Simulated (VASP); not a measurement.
# TlBi3 in VASP: further runs

Runs on TlBi3. Level: PBEsol. Tasks: single point.

Program: VASP 6.6.1. These are calculated values, not measurements. Logs are shortened: lines on timing, memory, paths and dates and some standing lists are left out, and cuts for length are marked.

## (1) The cell of the first run

Symmetry: Pm-3m, No. 221, cubic system. Conventional cell: a = 4.902 Å, b = 4.902 Å, c = 4.902 Å, α = 90.00°, β = 90.00°, γ = 90.00°. Within 4.6 Å of Tl (site symmetry m-3m) lie 12 Bi at 3.47 Å. Bi (site symmetry 4/mmm) has 4 Tl at 3.47 Å and 8 Bi at 3.47 Å within 4.6 Å.

## (2) Single point, PBEsol (strained)

Contents of INCAR:

```
  ALGO = Normal
  EDIFF = 1E-7
  ENCUT = 520
  GGA = PS
  ISIF = 2
  ISMEAR = 0
  LASPH = T
  LCHARG = F
  LREAL = F
  LWAVE = F
  NBANDS = 37
  NELM = 100
  PREC = Accurate
  SIGMA = 0.1
```

Contents of KPOINTS:

```
k-points
0
Gamma
  8 8 8
```

Contents of POSCAR:

```
TlBi3
1.0
    4.9020157662      0.0000000000      0.0000000000
    0.0000000000      4.9020157662      0.0000000000
    0.0000000000      0.0000000000      4.9020157662
Tl Bi
1 3
Direct
    0.0000000000      0.0000000000      0.0000000000
    0.0000000000      0.5000000000      0.5000000000
    0.5000000000      0.0000000000      0.5000000000
    0.5000000000      0.5000000000      0.0000000000
```

Potentials or basis: VASP PAW PBE potentials, release 64 (Tl_d, Bi_d).

Command:

```sh
> cat potpaw_PBE.64/Tl_d/POTCAR potpaw_PBE.64/Bi_d/POTCAR > POTCAR
> mpirun -np 1 vasp_std > vasp.out
```

OUTCAR:

```text
EDIFF = 1E-7
   ENCUT = 520
   GGA = PS
   ISIF = 2
   ISMEAR = 0
   LASPH = T
   LREAL = F
   NELM = 100
   PREC = Accurate

 ion  position               nearest neighbor table
   1  0.000  0.000  0.000-   2 3.47   3 3.47   4 3.47   2 3.47   3 3.47   2 3.47   4 3.47   2 3.47
                             3 3.47   4 3.47   3 3.47   4 3.47
   2  0.000  0.500  0.500-   1 3.47   3 3.47   4 3.47   1 3.47   4 3.47   1 3.47   3 3.47   1 3.47
                             3 3.47   4 3.47   4 3.47   3 3.47
   3  0.500  0.000  0.500-   1 3.47   2 3.47   4 3.47   1 3.47   4 3.47   2 3.47   4 3.47   4 3.47
                             1 3.47   2 3.47   1 3.47   2 3.47
   4  0.500  0.500  0.000-   1 3.47   2 3.47   3 3.47   2 3.47   3 3.47   1 3.47   3 3.47   3 3.47
                             1 3.47   2 3.47   2 3.47   1 3.47

  LATTYP: Found a simple cubic cell.
 ALAT       =     4.9020157662

  Lattice vectors:

 A1 = (   4.9020157662,   0.0000000000,   0.0000000000)
 A2 = (   0.0000000000,   4.9020157662,   0.0000000000)
 A3 = (   0.0000000000,   0.0000000000,   4.9020157662)

Analysis of symmetry for initial positions (statically):
=====================================================================
 Subroutine PRICEL returns:
 Original cell was already a primitive cell.

 Routine SETGRP: Setting up the symmetry group for a
 simple cubic supercell.

 Subroutine GETGRP returns: Found 48 space group operations
 (whereof 48 operations were pure point group operations)
 out of a pool of 48 trial point group operations.

The static configuration has the point symmetry O_h .

Analysis of symmetry for dynamics (positions and initial velocities):
=====================================================================
 Subroutine PRICEL returns:
 Original cell was already a primitive cell.

 Routine SETGRP: Setting up the symmetry group for a
 simple cubic supercell.

 Subroutine GETGRP returns: Found 48 space group operations
 (whereof 48 operations were pure point group operations)
 out of a pool of 48 trial point group operations.

The dynamic configuration has the point symmetry O_h .

 Subroutine INISYM returns: Found 48 space group operations
 (whereof 48 operations are pure point group operations),
 and found     1 'primitive' translations

----------------------------------------------------------------------------------------

                                     Primitive cell

  volume of cell :     117.7943

  direct lattice vectors                    reciprocal lattice vectors
     4.902015766  0.000000000  0.000000000     0.203997712  0.000000000  0.000000000
     0.000000000  4.902015766  0.000000000     0.000000000  0.203997712  0.000000000
     0.000000000  0.000000000  4.902015766     0.000000000  0.000000000  0.203997712

  length of vectors
     4.902015766  4.902015766  4.902015766     0.203997712  0.203997712  0.203997712

  position of ions in fractional coordinates (direct lattice)
     0.000000000  0.000000000  0.000000000
     0.000000000  0.500000000  0.500000000
     0.500000000  0.000000000  0.500000000
     0.500000000  0.500000000  0.000000000

  ion indices of the primitive-cell ions
   primitive index   ion index
                 1           1
                 2           2
                 3           3
                 4           4

----------------------------------------------------------------------------------------

 KPOINTS: k-points

Automatic generation of k-mesh.
 Grid dimensions read from file:
 generate k-points for:    8    8    8

 Generating k-lattice:

  Cartesian coordinates                     Fractional coordinates (reciprocal lattice)
     0.025499714  0.000000000  0.000000000     0.125000000  0.000000000  0.000000000
     0.000000000  0.025499714  0.000000000     0.000000000  0.125000000  0.000000000
     0.000000000  0.000000000  0.025499714     0.000000000  0.000000000  0.125000000

  Length of vectors
     0.025499714  0.025499714  0.025499714

  Shift w.r.t. Gamma in fractional coordinates (k-lattice)
     0.000000000  0.000000000  0.000000000

 Subroutine IBZKPT returns following result:
 ===========================================

 Found     35 irreducible k-points:

 Following reciprocal coordinates:
            Coordinates               Weight
  0.000000  0.000000  0.000000      1.000000
  0.125000  0.000000  0.000000      6.000000
  0.250000  0.000000  0.000000      6.000000
  0.375000  0.000000  0.000000      6.000000
  0.500000  0.000000  0.000000      3.000000
  0.125000  0.125000  0.000000     12.000000
[... 16 lines left out ...]
  0.375000  0.375000  0.125000     24.000000
  0.500000  0.375000  0.125000     24.000000
 [... further k-points ...]
   k-points           NKPTS =     35   k-points in BZ     NKDIM =     35   number of bands    NBANDS=     37
   number of dos      NEDOS =    301   number of ions     NIONS =      4
   total plane-waves  NPLWV =  46656
   dimension x,y,z NGX =    36 NGY =   36 NGZ =   36
   dimension x,y,z NGXF=    72 NGYF=   72 NGZF=   72
   ions per type =               1   3
   NGX,Y,Z   is equivalent  to a cutoff of  12.21, 12.21, 12.21 a.u.
   NGXF,Y,Z  is equivalent  to a cutoff of  24.42, 24.42, 24.42 a.u.
 SYSTEM =  unknown system
   PREC   = accura    normal or accurate (medium, high low for compatibility)
   ISTART =      0    job   : 0-new  1-cont  2-samecut
   ICHARG =      2    charge: 1-file 2-atom 10-const
   ISPIN  =      1    spin polarized calculation?
   LNONCOLLINEAR =      F non collinear calculations
   LSORBIT =      F    spin-orbit coupling
   LASPH  =      T    aspherical Exc in radial PAW
   ENCUT  =  520.0 eV  38.22 Ry    6.18 a.u.   9.11  9.11  9.11*2*pi/ulx,y,z
   NELM   =    100;   NELMIN=  2; NELMDL= -5     # of ELM steps
   EDIFF  = 0.1E-06   stopping-criterion for ELM
   LREAL  =      F    real-space projection
   EDIFFG = 0.1E-05   stopping-criterion for IOM
   NSW    =      0    number of steps for IOM
   IBRION =     -1    ionic relax: 0-MD 1-quasi-New 2-CG
   NFREE  =      0    steps in history (QN), initial steepest desc. (CG)
   ISIF   =      2    stress and relaxation
   ISYM   =      2    0-nonsym 1-usesym 2-fastsym
   POTIM  = 0.5000    time-step for ionic-motion
   TEBEG  =    0.0;   TEEND  =   0.0 temperature during run
   PSTRESS=    0.0 pullay stress
   NELECT =      58.0000    total number of electrons
   NUPDOWN=      -1.0000    fix difference up-down
   EMIN   =  10.00;   EMAX   =-10.00  energy-range for DOS
   EFERMI =   0.00;   METHOD = LEGACY
   ISMEAR =     0;   SIGMA  =   0.10  broadening in eV -4-tet -1-fermi 0-gaus
   EFERMI_NEDOS =   21; number of points for ismear=-14 and -15
   IALGO  =     38    algorithm
   IMIX   =      4    mixing-type and parameters
     AMIX     =   0.40;   BMIX     =  1.00
     AMIX_MAG =   1.60;   BMIX_MAG =  1.00
  volume/ion in A,a.u.               =      29.45       198.73
  Fermi-wavevector in a.u.,A,eV,Ry     =   1.292735  2.442915 22.737558  1.671163
  Thomas-Fermi vector in A             =   2.424424
   LORBIT       =      0    0 simple, 1 ext, 2 COOP (PROOUT), +10 PAW based schemes
   GGA     = PS    functional components
   LHFCALC =     F    Hartree Fock is set to
   AEXX    =    0.0000 exact exchange contribution
   IVDW    =     0    specifies the selected vdW correction
   LEPSILON=     F    determine dielectric tensor
   LRPA    =     F    only Hartree local field effects (RPA)
 non-spin polarized calculation
 Gauss-broadening in eV      SIGMA  =   0.10
  energy-cutoff  :      520.00
  volume of cell :      117.79
 maximum number of plane-waves:      3196
   NGX = 19   NGY = 19   NGZ = 19

 number of electron      57.9999969 magnetization

 Free energy of the ion-electron system (eV)
  ---------------------------------------------------
  ext. energy  EPLUGINS =         0.00000000
  ---------------------------------------------------
  free energy    TOTEN  =       -15.35110475 eV

  energy without entropy =      -15.34292573  energy(sigma->0) =      -15.34701524

 E-fermi :   7.9062     XC(G=0): -10.5844

 val. band max:        7.8916970027   @ k =   0.5000   0.3750   0.0000
 cond. band min:       7.9564654661   @ k =   0.5000   0.1250   0.0000
 fundamental gap:      0.0647684634
 Fermi energy:         7.9062307485

 k-point     1 :       0.0000    0.0000    0.0000
  band No.  band energies     occupation
      1     -15.1267      2.00000
      2     -15.1267      2.00000
      3     -15.1267      2.00000
      4     -15.1039      2.00000
      5     -15.0377      2.00000
      6     -15.0377      2.00000
[... 29 lines left out ...]
     36      12.8349      0.00000
     37      13.9606      0.00000

 k-point     2 :       0.1250    0.0000    0.0000
  band No.  band energies     occupation
      1     -15.1255      2.00000
      2     -15.1178      2.00000
      3     -15.1178      2.00000
      4     -15.0986      2.00000
      5     -15.0370      2.00000
      6     -15.0328      2.00000
[... 29 lines left out ...]
     36      13.3843      0.00000
     37      14.0137      0.00000

 k-point     3 :       0.2500    0.0000    0.0000
  band No.  band energies     occupation
      1     -15.1226      2.00000
      2     -15.0923      2.00000
      3     -15.0923      2.00000
      4     -15.0839      2.00000
      5     -15.0355      2.00000
      6     -15.0192      2.00000
[... 29 lines left out ...]
     36      13.3988      0.00000
     37      13.3988      0.00000

 k-point     4 :       0.3750    0.0000    0.0000
  band No.  band energies     occupation
      1     -15.1195      2.00000
      2     -15.0647      2.00000
      3     -15.0544      2.00000
      4     -15.0544      2.00000
      5     -15.0335      2.00000
      6     -15.0012      2.00000
[... 29 lines left out ...]
     36      12.4840      0.00000
     37      14.0299      0.00000
[... 683 lines left out ...]
      1     -15.0854      2.00000
      2     -15.0545      2.00000
      3     -15.0465      2.00000
      4     -15.0298      2.00000
      5     -15.0228      2.00000
      6     -15.0182      2.00000
[... 29 lines left out ...]
     36      12.6690      0.00000
     37      15.4361      0.00000

 k-point    23 :       0.3750    0.3750    0.1250
  band No.  band energies     occupation
      1     -15.0718      2.00000
      2     -15.0630      2.00000
      3     -15.0490      2.00000
      4     -15.0413      2.00000
      5     -15.0258      2.00000
      6     -15.0154      2.00000
[... 29 lines left out ...]
     36      13.8980      0.00000
     37      14.6743      0.00000

 k-point    24 :       0.5000    0.3750    0.1250
  band No.  band energies     occupation
      1     -15.0620      2.00000
      2     -15.0588      2.00000
      3     -15.0574      2.00000
      4     -15.0298      2.00000
      5     -15.0205      2.00000
      6     -15.0188      2.00000
[... 29 lines left out ...]
     36      13.1154      0.00000
     37      15.5950      0.00000

 [... further k-points ...]
[... 5 lines left out ...]
  --------------------------------------------------------------------------------------
  -------------------------------------------------------------------------------------
  Total        0.8201406      0.8201406      0.8201406      0.0000000     -0.0000000      0.0000000
  in kB       11.1551334     11.1551334     11.1551334      0.0000000     -0.0000000      0.0000000
  external PRESSURE =      11.1551334 kB  Pullay stress =       0.0000000 kB

 VOLUME and BASIS-vectors are now :
 -----------------------------------------------------------------------------
  energy-cutoff  :      520.00
  volume of cell :      117.79
      direct lattice vectors                 reciprocal lattice vectors
     4.902015766  0.000000000  0.000000000     0.203997712  0.000000000  0.000000000
     0.000000000  4.902015766  0.000000000     0.000000000  0.203997712  0.000000000
     0.000000000  0.000000000  4.902015766     0.000000000  0.000000000  0.203997712

 POSITION                                       TOTAL-FORCE (eV/Angst)
 -----------------------------------------------------------------------------------
      0.00000      0.00000      0.00000         0.000000      0.000000      0.000000
      0.00000      2.45101      2.45101         0.000000      0.000000      0.000000
      2.45101      0.00000      2.45101         0.000000      0.000000      0.000000
      2.45101      2.45101      0.00000         0.000000      0.000000      0.000000
 -----------------------------------------------------------------------------------
    total drift:                                0.000000      0.000000      0.000000

  FREE ENERGIE OF THE ION-ELECTRON SYSTEM (eV)
  ---------------------------------------------------
  free  energy   TOTEN  =       -15.3511047521 eV

  energy  without entropy=      -15.3429257349  energy(sigma->0) =      -15.34701524
```

It took 63 s on 1 thread of AMD EPYC 9R45 (Zen 5), shared host; peak memory 0.24 GiB.

Results:

```
Free energy            : -15.3511 eV
Pressure               : 1.1 GPa
Band gap on the k mesh : zero (band 29 reaches 11.59 eV, above the bottom of band 30 at 7.14 eV)
```

Caveat: the cell differs from its parent crystal (strained); the PAW data sets were made with another functional, which shifts forces and pressure a little; spin-orbit coupling is left out, which moves the levels of the heavy elements.

(Part 1 of 2 ends here.)
